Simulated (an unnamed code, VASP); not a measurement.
# AlP in two plane-wave programs

Wanted: the spread between two codes on one cell, functional and k mesh. The cell is taken from a series of runs on this material, whose earlier steps may have relaxed, scaled, displaced or heated it; both programs get it as it stands.

Main program and level: unnamed code; plane waves, with VASP 6.6.1 beside it; LDA.

## (1) The structure

Symmetry: I-4m2, No. 119, tetragonal system. The conventional cell has a = 3.897 Å, b = 3.897 Å, c = 5.217 Å, α = 90.00°, β = 90.00°, γ = 90.00°. Nearest to Al lie 4 P at 2.34 Å. Nearest to P lie 4 Al at 2.34 Å. Farther neighbours are not listed.

## (2) the unnamed code: zone-centre phonons, LDA

The unnamed code runs on its PAW soft_1 files.

Second derivatives magnify differences that forces hide, and they need a tight electronic threshold.

File input.yaml:

```yaml
crystal:
  lattice:
    - [0.0, 2.7557957709, 2.6082710544]
    - [2.7557957709, 0.0, 2.6082710544]
    - [2.7557957709, 2.7557957709, 0.0]
  atoms:
    - { symbol: Al, position: [0.0, 0.0, 0.0] }
    - { symbol: P, position: [0.75, 0.75, 0.75] }
kpoints:
  mp_grid: { grid: [12, 12, 12] }
hamiltonian:
  xc: lda
  pseudopotentials: { kind: paw, paw: { folder: soft_1 }, xc_functional: pbe }
scf:
  occupations: { method: fixed }
output:
  eigenvalues: true
phonons:
  method: dfpt
  dielectric: true
  rigid_motions: translations
```

Command:

```console
dft run input.yaml --threads 4 --pin off --max-ram 10240MiB --backend cpu --events-out ev --progress --plain --runs-dir out
```

Numbers of over 12 decimals in the logs are rounded to 6 here.

Output:

```text
Engine: dft, aarch64-unknown-linux-gnu
Pseudopotentials: kind: paw
Pseudopotential: Al, paw, valence charge 3, recommended cutoff 420 eV (normal), soft_1/Al.paw
Pseudopotential: P, paw, valence charge 5, recommended cutoff 420 eV (normal), soft_1/P.paw
Functional definition: SPW92
  exchange = slater_x
  correlation = pw_c
Crystal: 2 atoms, lattice volume = 39.617 Å³
Basis set: ecut = 420 eV, 789 PW (Γ), exchange–correlation on 54×54×54 points (8 copies of the dense FFT grid, shifted against one another)
Bands: 8, of which v1, the nominal top of the filled ones, is band 4 counted from 1 (3 counted from 0)
Symmetry: 8 space group operations
k-points: 868 of 1728 (irreducible under 1 space group operation, time reversal used)
Non-local potential: Al, projectors of the file, l = 0: 2, l = 1: 2, l = 2: 1
Non-local potential: P, projectors of the file, l = 0: 2, l = 1: 2, l = 2: 1
PAW form: soft (Blöchl's): semilocal exchange-correlation on the pseudo side does not see the compensation charge
PAW frozen core: Al, regenerated for the run's functional, and the local potential with it (the file was generated under x = pbe(κ = 0.804, μ = 0.219515), c = pbe(β = 0.066725))
PAW frozen core: P, regenerated for the run's functional, and the local potential with it (the file was generated under x = pbe(κ = 0.804, μ = 0.219515), c = pbe(β = 0.066725))
PAW one-centre angular grid: Al, 110 points (default); XC on 64 Gauss nodes
PAW one-centre angular grid: P, 110 points (default); XC on 64 Gauss nodes
Initial density: superposition of atomic densities (chi_scale 0.1, normalization cell, long waves kept (reshape's long-wave potential 0.00 eV rms))
Initial wavefunctions: pseudopotential atomic-orbital guess
Functional: x = slater, c = lda
SCF iter   1: F=—  HF=-1240.417957 eV  |F-HF|=—  |Δ(HF+E_count)|=         —  Δρ=4.59e-2  dr2=1.08e0  ethr=3.10e-3  ⟨swp⟩=5.4  Hψ=51411  notcnv=0  defer=1698
preconditioner: auto → none  [insulator: Δε(μ)=1.787 eV  Ē_g=10.296 eV  n_scr=8 (ndim 8)  ℏωp=16.7 eV  f_vac=0.000  ε∞_Penn≈3.6]
SCF iter   2: F=—  HF=-1240.057796 eV  |F-HF|=—  |Δ(HF+E_count)|=   3.60e-1  Δρ=1.81e-2  dr2=9.09e-2  ethr=3.10e-3  ⟨swp⟩=3.4  Hψ=20250  notcnv=0  defer=1686
SCF iter   3: F=—  HF=-1240.028547 eV  |F-HF|=—  |Δ(HF+E_count)|=   2.92e-2  Δρ=5.92e-3  dr2=1.08e-2  ethr=1.14e-3  ⟨swp⟩=2.0  Hψ=8431  notcnv=0  defer=1726
SCF iter   4: F=—  HF=-1240.025126 eV  |F-HF|=—  |Δ(HF+E_count)|=   3.42e-3  Δρ=5.32e-4  dr2=1.12e-4  ethr=1.35e-4  ⟨swp⟩=2.9  Hψ=10806  notcnv=0  defer=1721
SCF iter   5: F=—  HF=-1240.025095 eV  |F-HF|=—  |Δ(HF+E_count)|=   3.02e-5  Δρ=4.60e-5  dr2=1.06e-6  ethr=1.40e-6  ⟨swp⟩=2.6  Hψ=11825  notcnv=0  defer=1716
SCF iter   6: F=—  HF=-1240.025095 eV  |F-HF|=—  |Δ(HF+E_count)|=   4.83e-7  Δρ=1.60e-5  dr2=7.66e-8  ethr=1.33e-8  ⟨swp⟩=2.4  Hψ=10993  notcnv=0  defer=1251
SCF iter   7: F=—  HF=-1240.025095 eV  |F-HF|=—  |Δ(HF+E_count)|=   2.38e-8  Δρ=1.88e-6  dr2=1.01e-9  ethr=9.58e-10  ⟨swp⟩=2.3  Hψ=10199  notcnv=0  defer=1252
SCF iter   8: F=-1240.025095 eV  HF=-1240.025095 eV  |F-HF|=2.96e-12  |Δ(HF+E_count)|=  2.44e-10  Δρ=1.13e-7  dr2=6.06e-12  ethr=1.25e-12  ⟨swp⟩=10.4  Hψ=58341  notcnv=0
SCF 1 converged in 8 iterations: F = -1240.025095 eV  dr2 = 6.06e-12
  greatest PAW one-centre occupation: 0.771 electrons in one spin orbital (limit 2), on the P atom at site 1 (counted from 0), in its partial waves of l = 0
NSCF: frozen V_eff on 3 k-points
DFPT response loops at Γ: preconditioner auto → none (the input reference at scf.mixing.eps_inf says where Resta's filter doesn't serve); β = 0.50; Broyden in place of MSR1
── the response to a field inside a basis, on 12×12×12 k-points: an SCF that follows is theirs, and a resumed run solves both again ──
Bands: 5, of which v1, the nominal top of the filled ones, is band 4 counted from 1 (3 counted from 0)
k-points: 468 of 1728 (irreducible under 2 space group operations, time reversal used)
Initial density: handed on by an earlier stage of this run
Initial wavefunctions: pseudopotential atomic-orbital guess (no wavefunctions were taken with the density)
Eigensolver: Dense (468 Hₖ)
SCF iter   1: F=—  HF=-1240.024775 eV  |F-HF|=—  |Δ(HF+E_count)|=         —  Δρ=4.44e-5  dr2=1.06e-7  ethr=1.00e-1
preconditioner: auto → none  [insulator: Δε(μ)=1.182 eV  Ē_g=7.799 eV  n_scr=8 (ndim 8)  ℏωp=16.7 eV  f_vac=0.000  ε∞_Penn≈5.6]
SCF iter   2: F=-1240.024775 eV  HF=-1240.024775 eV  |F-HF|=4.58e-8  |Δ(HF+E_count)|=   1.35e-7  Δρ=2.24e-5  dr2=2.72e-8  ethr=1.33e-9
SCF 1 converged in 2 iterations: F = -1240.024775 eV  dr2 = 2.72e-8
DFPT response loops at Γ: mixed as the last ones told, above
SCF converged after 8 iterations
Free energy (F): -1240.025095 eV
Harris-Foulkes:  -1240.025095 eV  (|F-HF|=2.96e-12)
Internal energy: -1240.025095 eV  (E = F + TS)
E sigma→0 (E₀):  -1240.025095 eV
Fermi energy:    5.279831 eV
--- Per-component energies (eV) ---
  E_band       = 4.767701
  E_kinetic    = 92.937953
  E_local      = -77.789353  (includes V_loc(G=0)·N_el)
  E_nonlocal   = 44.736454
  E_hartree    = 24.329146
  E_xc         = -110.203517
  E_vxc        = -91.514044  (∫ρ·V_xc dr)
  E_paw        = -974.698559  (= ΣΔE_a)
  E_vpaw       = -12.261616  (= ΣTr[D̂ρ^β])
  E_aug_tail   = -0.000004  (compensation charges beyond the density's cutoff)
  E_ewald      = -239.510283
  E_core_change = 0.173068  (= ΣΔE_core)
  E_smearing   = -0.000000  (= −TS)
  E_closure    = 0.000000  (closes the sum)
  Σ components = -1240.025095   (vs F -1240.025095, Δ=0.00e0)
--- Band table (eV; the first three rows and the last of 868) ---
  k-point 0: bands = ["-6.5431", "5.0404", "5.0404", "5.2798", "8.4291", "9.6011", "9.6658", "9.6658"]
  k-point 1: bands = ["-6.4631", "4.4582", "4.9548", "5.1526", "8.7700", "9.6930", "9.8023", "9.8699"]
  k-point 2: bands = ["-6.2288", "3.1978", "4.7462", "4.9945", "8.7007", "10.0522", "10.0816", "10.8061"]
  k-point 867: bands = ["-4.7800", "-0.5757", "4.1191", "4.5532", "7.7985", "9.6099", "10.2044", "13.2963"]
--- Phonons (Γ-DFPT): 4 representative perturbations + reference, on 868 of 1728 k-points (Σ response iterations 12) ---
  k mesh reduced under 1 symmetry operation, with k and −k counted as one. Each operation leaves every solved perturbation unchanged. A smaller set is not considered because the run solves the response to a homogeneous field
  ASR residual: 5.531e-5 → 0.000e0 eV/Å²; symmetrization residual: 6.483e-7 eV/Å²
  ASR residual per site (eV/Å²): 2.21e-5 5.53e-5
  Γ frequencies (cm⁻¹): 0.00 0.00 0.00 438.19 448.19 448.19
  ε∞ (high-frequency dielectric tensor):
        8.463275     0.000000     0.000000
        0.000000     8.463275     0.000000
        0.000000     0.000000     8.191302
  ε⁰ (static dielectric tensor: ions relaxed, cell fixed):
       10.705323     0.000000     0.000000
        0.000000    10.705323     0.000000
        0.000000     0.000000    10.147877
  ε⁰ − ε∞ (ionic part):
        2.242048     0.000000     0.000000
        0.000000     2.242048     0.000000
        0.000000     0.000000     1.956576
  softest optical mode at Γ: 438.19 cm⁻¹; the repairs (sum rule, projections) moved no ω² at Γ by more than (0.72 cm⁻¹)²
  Born effective charges Z* (e; rows j = field, columns β = displacement):
    site 0:
         2.28661    0.00000    0.00000
         0.00000    2.28661    0.00000
         0.00000    0.00000    2.08846
    site 1:
        -2.28661    0.00000   -0.00000
        -0.00000   -2.28661   -0.00000
         0.00000   -0.00000   -2.08846
  Z* charge neutrality: 6.781e-4 e pre-enforcement
  solved inside a basis spanned on kpoints, on 12×12×12 k-points, its susceptibility summed on 16×16×16: ε∞ is read to err by 2.4e-2, Z* by 7.8e-3 e (field_mesh: kpoints solves on kpoints); Z* is corrected for what the basis lacks
  optical modes at Γ without the LO–TO term, one row a degenerate level:
      ω (cm⁻¹)  modes    IR ((D/Å)²/amu)
        438.19      1             6.9782
        448.19      2            16.7304
  optical modes at Γ + LO–TO along q̂ = [1.0000, 0.0000, 0.0000]:
      ω (cm⁻¹)  modes    IR ((D/Å)²/amu)
        438.19      1             6.9782
        448.19      1             8.3652
        504.07      1             8.3652
  optical modes at Γ + LO–TO along q̂ = [0.0000, 1.0000, 0.0000]:
      ω (cm⁻¹)  modes    IR ((D/Å)²/amu)
        438.19      1             6.9782
        448.19      1             8.3652
        504.07      1             8.3652
  optical modes at Γ + LO–TO along q̂ = [0.0000, 0.0000, 1.0000]:
      ω (cm⁻¹)  modes    IR ((D/Å)²/amu)
        448.19      2            16.7304
        487.73      1             6.9782
```

Elapsed: 43 s, on 4 threads of Arm Neoverse V2, shared host; peak memory 1.1 GiB.

(Continued in part 2 of 2.)

[Lines on the potential files, build, host, timing and source positions are cut from VASP's logs without a mark.]

[Logs are printed without paths, hosts, clocks, repeated set-up lines and the standing remarks that a program may print on its own settings, such as how far it seeks lower states.]

[Hosts, paths, dates, database ids (printed as entryN), source tags and the programs' standing remarks are cut or masked in the printed files.]

[VASP runs that did not converge can be left out without a line of their own.]
